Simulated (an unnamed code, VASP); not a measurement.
# Cross-check of TaC between VASP and the unnamed code, part 2 of 2

Wanted: the spread between two codes on one cell, functional and k mesh. The cell is taken from a series of runs on this material, whose earlier steps may have relaxed, scaled, displaced or heated it; both programs get it as it stands.

VASP 6.6.1 and the unnamed code.

So far: The structure; VASP: zone-centre phonons, PBEsol.

## 3. The unnamed code: zone-centre phonons, PBEsol

Level of this step: the unnamed code beside VASP: Kohn-Sham DFT, plane waves, PBEsol (unnamed code).

The unnamed code runs on its PAW soft_1 files.

The same cell, functional, mesh and smearing now go to the unnamed code, which takes its cutoff from its data sets.

input.yaml

```yaml
crystal:
  lattice:
    - [0.0153543843, 2.2266046441, 2.2180615091]
    - [2.2266046441, 0.0153543843, 2.2180615091]
    - [2.2419590284, 2.2419590284, 0.0]
  atoms:
    - { symbol: C, position: [0.5, 0.5, 0.5] }
    - { symbol: Ta, position: [0.0, 0.0, 0.0] }
kpoints:
  mp_grid: { grid: [16, 16, 16] }
hamiltonian:
  xc: pbesol
  pseudopotentials: { kind: paw, paw: { folder: soft_1 }, xc_functional: pbe }
scf:
  occupations: { method: methfessel_paxton, width: 0.2 }
output:
  eigenvalues: true
phonons:
  method: dfpt
```

Run with:

```bash
$ dft run input.yaml --threads 4 --pin off --max-ram 10240MiB --backend cpu --events-out ev --progress --plain --runs-dir out
```

Numbers of over 12 decimals in the logs are rounded to 6 here.

The log of the run:

```text
zone centre: on kpoints.mp_grid the ground state, and the responses unless they are solved on pairs of k-points, stand on 1098 of the mesh's 4096 k-points, reduced under 4 symmetry operations, with k and −k counted as one. Each operation leaves every solved displacement unchanged or reverses it
Engine: dft, x86_64-unknown-linux-gnu
Pseudopotentials: kind: paw
Pseudopotential: C, paw, valence charge 4, recommended cutoff 420 eV (normal), soft_1/C.paw
Pseudopotential: Ta, paw, valence charge 13, recommended cutoff 420 eV (normal), soft_1/Ta.paw
Functional definition: PBEsol
  exchange = pbesol_x
  correlation = pbesol_c
Crystal: 2 atoms, lattice volume = 21.992 Å³
Basis set: ecut = 420 eV, 411 PW (Γ), exchange–correlation on 48×48×48 points (8 copies of the dense FFT grid, shifted against one another)
Bands: 13, of which v1, the nominal top of the filled ones, is band 9 counted from 1 (8 counted from 0)
Symmetry: 8 space group operations
k-points: 1098 of 4096 (irreducible under 4 space group operations)
Non-local potential: C, projectors of the file, l = 0: 2, l = 1: 2, l = 2: 1
Non-local potential: Ta, projectors of the file, l = 0: 3, l = 1: 2, l = 2: 2, l = 3: 1
PAW form: soft (Blöchl's): semilocal exchange-correlation on the pseudo side does not see the compensation charge
PAW frozen core: C, regenerated for the run's functional, and the local potential with it (the file was generated under x = pbe(κ = 0.804, μ = 0.219515), c = pbe(β = 0.066725))
PAW frozen core: Ta, regenerated for the run's functional, and the local potential with it (the file was generated under x = pbe(κ = 0.804, μ = 0.219515), c = pbe(β = 0.066725))
PAW one-centre angular grid: C, 110 points (default); XC on 64 Gauss nodes
PAW one-centre angular grid: Ta, 590 points (default); XC on 64 Gauss nodes
Initial density: superposition of atomic densities (chi_scale 0.1, normalization cell, long waves kept (reshape's long-wave potential 0.00 eV rms))
Initial wavefunctions: pseudopotential atomic-orbital guess
Functional: x = pbesol(κ = 0.804, μ = 0.123457), c = pbesol(β = 0.046)
SCF iter   1: F=—  HF=-10056.298373 eV  |F-HF|=—  |Δ(HF+E_count)|=         —  Δρ=1.03e-1  dr2=3.28e0  ethr=3.10e-3  ⟨swp⟩=5.0  Hψ=154390  notcnv=0  defer=2
automatic band count: the SCF goes on with 17 bands, as 13 were too few: they end inside the smearing window of the response
preconditioner: auto → none  [metal: Δε(μ)=0.003 eV  Ē_g=15.263 eV  σ=0.200 eV  W_gap=0.01  n_scr=8 (ndim 8)  ℏωp=23.8 eV  f_vac=0.000  D(μ)=0.66/eV (n_scr^D=0)  sad-step TF]
SCF iter   2: F=—  HF=-10055.946538 eV  |F-HF|=—  |Δ(HF+E_count)|=   3.52e-1  S|Δr|=    0.00e0  Δρ=7.74e-2  dr2=1.88e0  ethr=3.10e-3  ⟨swp⟩=1.2  Hψ=27727  notcnv=0  defer=343
SCF iter   3: F=—  HF=-10055.490908 eV  |F-HF|=—  |Δ(HF+E_count)|=   4.56e-1  S|Δr|=    0.00e0  Δρ=2.02e-2  dr2=1.24e-1  ethr=3.10e-3  ⟨swp⟩=2.0  Hψ=25795  notcnv=0  defer=343
SCF iter   4: F=—  HF=-10055.458908 eV  |F-HF|=—  |Δ(HF+E_count)|=   3.20e-2  S|Δr|=    0.00e0  Δρ=7.63e-4  dr2=8.46e-5  ethr=7.28e-4  ⟨swp⟩=1.1  Hψ=26956  notcnv=0  defer=2821
SCF iter   5: F=—  HF=-10055.458938 eV  |F-HF|=—  |Δ(HF+E_count)|=   2.99e-5  S|Δr|=    0.00e0  Δρ=9.58e-5  dr2=7.38e-7  ethr=4.97e-7  ⟨swp⟩=2.1  Hψ=21911  notcnv=0  defer=2864
SCF iter   6: F=—  HF=-10055.458938 eV  |F-HF|=—  |Δ(HF+E_count)|=   1.23e-8  S|Δr|=    0.00e0  Δρ=1.49e-5  dr2=2.24e-8  ethr=4.34e-9  ⟨swp⟩=2.4  Hψ=23924  notcnv=0  defer=3011
SCF iter   7: F=—  HF=-10055.458938 eV  |F-HF|=—  |Δ(HF+E_count)|=  6.68e-10  S|Δr|=    0.00e0  Δρ=2.71e-6  dr2=1.15e-9  ethr=1.32e-10  ⟨swp⟩=2.6  Hψ=24918  notcnv=0  defer=3011
SCF iter   8: F=-10055.458938 eV  HF=-10055.458938 eV  |F-HF|=1.82e-12  |Δ(HF+E_count)|=  5.46e-11  S|Δr|=    0.00e0  Δρ=2.39e-7  dr2=6.80e-12  ethr=1.00e-12  ⟨swp⟩=9.7  Hψ=97843  notcnv=0
SCF 1 converged in 8 iterations: F = -10055.458938 eV  dr2 = 6.80e-12
  greatest PAW one-centre occupation: 0.999 electrons in one spin orbital (limit 2), on the Ta atom at site 1 (counted from 0), in its partial waves of l = 0
DFPT response loops at Γ: preconditioner auto → Kerker (q_TF=auto, 2.614 Å⁻¹) (partly filled bands, converged f_vac=0.000); β = 1.00, the filter's whole step (`scf.mixing.beta` (0.50) is not read by the response loops under this deck's `scf.mixing.preconditioner`; to damp them name `kerker` or `kerker_dos`, under which they read `scf.mixing.beta`, and type it under 1.00, their step now; both keys bind the ground state too); Broyden in place of MSR1
SCF converged after 8 iterations
Stability not checked: this state was not tested for a lower state beside it, because cold or Methfessel-Paxton smearing, or corrected tetrahedra, fill the levels in a way that the test cannot read (fill_not_monotonic; see scf.lower_state_search)
Free energy (F): -10055.458938 eV
Harris-Foulkes:  -10055.458938 eV  (|F-HF|=1.82e-12)
Internal energy: -10055.461889 eV  (E = F + TS)
E sigma→0 (E₀):  -10055.459676 eV
Entropy (-TS):   0.002951 eV (1.476 meV/atom)
Fermi energy:    19.844268 eV
Step filling:    the computed levels leave a gap of 0.0007 eV = 0.0 smearing widths at the electron count; against every level under it full and every level over it empty, smearing changes F+E_penalty+E_count by +0.903 meV and its σ→0 estimate by +0.165 meV
--- Per-component energies (eV) ---
  E_band       = -66.132768
  E_kinetic    = 480.309939
  E_local      = -544.622301  (includes V_loc(G=0)·N_el)
  E_nonlocal   = 14.979126
  E_hartree    = 194.541006
  E_xc         = -366.916179
  E_vxc        = -293.119330  (∫ρ·V_xc dr)
  E_paw        = -8277.399166  (= ΣΔE_a)
  E_vpaw       = -112.762331  (= ΣTr[D̂ρ^β])
  E_aug_tail   = 0.000122  (compensation charges beyond the density's cutoff)
  E_ewald      = -1556.589249
  E_core_change = 0.234813  (= ΣΔE_core)
  E_smearing   = 0.002951  (= −TS)
  E_closure    = -0.000000  (closes the sum)
  Σ components = -10055.458938   (vs F -10055.458938, Δ=0.00e0)
--- Band table (eV; the first three rows and the last of 1098) ---
  k-point 0: bands = [... 5 lower, 18.3933, 18.5365, 18.6018, 19.3410, 19.4142, 19.4477, 20.5075, 20.5580, ... 4 higher]
  k-point 1: bands = [... 5 lower, 17.8475, 18.2339, 18.3332, 19.0355, 19.0867, 19.7299, 21.3568, 21.3876, ... 4 higher]
  k-point 2: bands = [... 5 lower, 16.8261, 17.3783, 17.4590, 19.1842, 19.2670, 20.1618, 22.6989, 22.7361, ... 4 higher]
  k-point 1097: bands = [... 5 lower, 15.2598, 15.3007, 18.0282, 18.1889, 22.5213, 24.0186, 24.0237, 26.8202, ... 4 higher]
--- Phonons (Γ-DFPT): 4 representative perturbations + reference, on 1098 of 4096 k-points (Σ response iterations 12) ---
  k mesh reduced under 4 symmetry operations, with k and −k counted as one. Each operation leaves every solved displacement unchanged or reverses it
  ASR residual: 1.349e-4 → 0.000e0 eV/Å²; symmetrization residual: 4.028e-7 eV/Å²
  ASR residual per site (eV/Å²): 1.35e-4 5.35e-5
  Γ frequencies (cm⁻¹): 0.00 0.00 0.00 551.50 556.03 568.79
  non-analytic LO–TO correction: not included (Born effective charges unavailable; polar crystals: no LO–TO splitting at Γ)
```

The job ended after 1.9 min (4 threads of Intel Xeon at 2.50GHz (Skylake/Cascade Lake), shared host; peak memory 1.2 GiB).

## 4. Side by side

Known differences besides the potentials themselves: the data sets hold 17 valence electrons in the unnamed code (on its PAW soft_1 files) and 15 in VASP; the cutoff is 420 eV in the unnamed code and 600 eV in VASP; the unnamed code makes its cores anew for this functional, VASP keeps those of its PBE data sets. Total energies have different zeros and are not compared.

Both answers:

| quantity | unnamed code | VASP | difference |
| --- | --- | --- | --- |
| optical mode 1 (cm⁻¹) | 551.5 | 552.5 | -0.17 % |
| optical mode 2 (cm⁻¹) | 556.0 | 557.1 | -0.18 % |
| optical mode 3 (cm⁻¹) | 568.8 | 569.8 | -0.18 % |

Modes are paired by rising frequency, not by their patterns, so a pair may set unlike modes beside each other; they are those without the splitting of longitudinal modes.

## 5. Results

| Property | Result |
| --- | --- |
| r.m.s. difference of the optical zone-centre modes, each program's sorted by frequency (zone-centre phonons, PBEsol) | 1.0 cm⁻¹ |

The r.m.s. difference of the optical zone-centre modes, each program's sorted by frequency is 1.0 cm⁻¹ (zone-centre phonons, PBEsol). The data sets hold unlike numbers of valence electrons (17 in the unnamed code and 15 in VASP), so part of the differences may come from the potentials. Such differences can come from data sets, numerical settings and the points named under the comparisons, not from the functional's error against experiment.

[Lines on the potential files, build, host, timing and source positions are cut from VASP's logs without a mark.]

[Logs are printed without paths, hosts, clocks, repeated set-up lines and the standing remarks that a program may print on its own settings, such as how far it seeks lower states.]

[Hosts, paths, dates, database ids (printed as entryN), source tags and the programs' standing remarks are cut or masked in the printed files.]

[VASP runs that did not converge can be left out without a line of their own.]
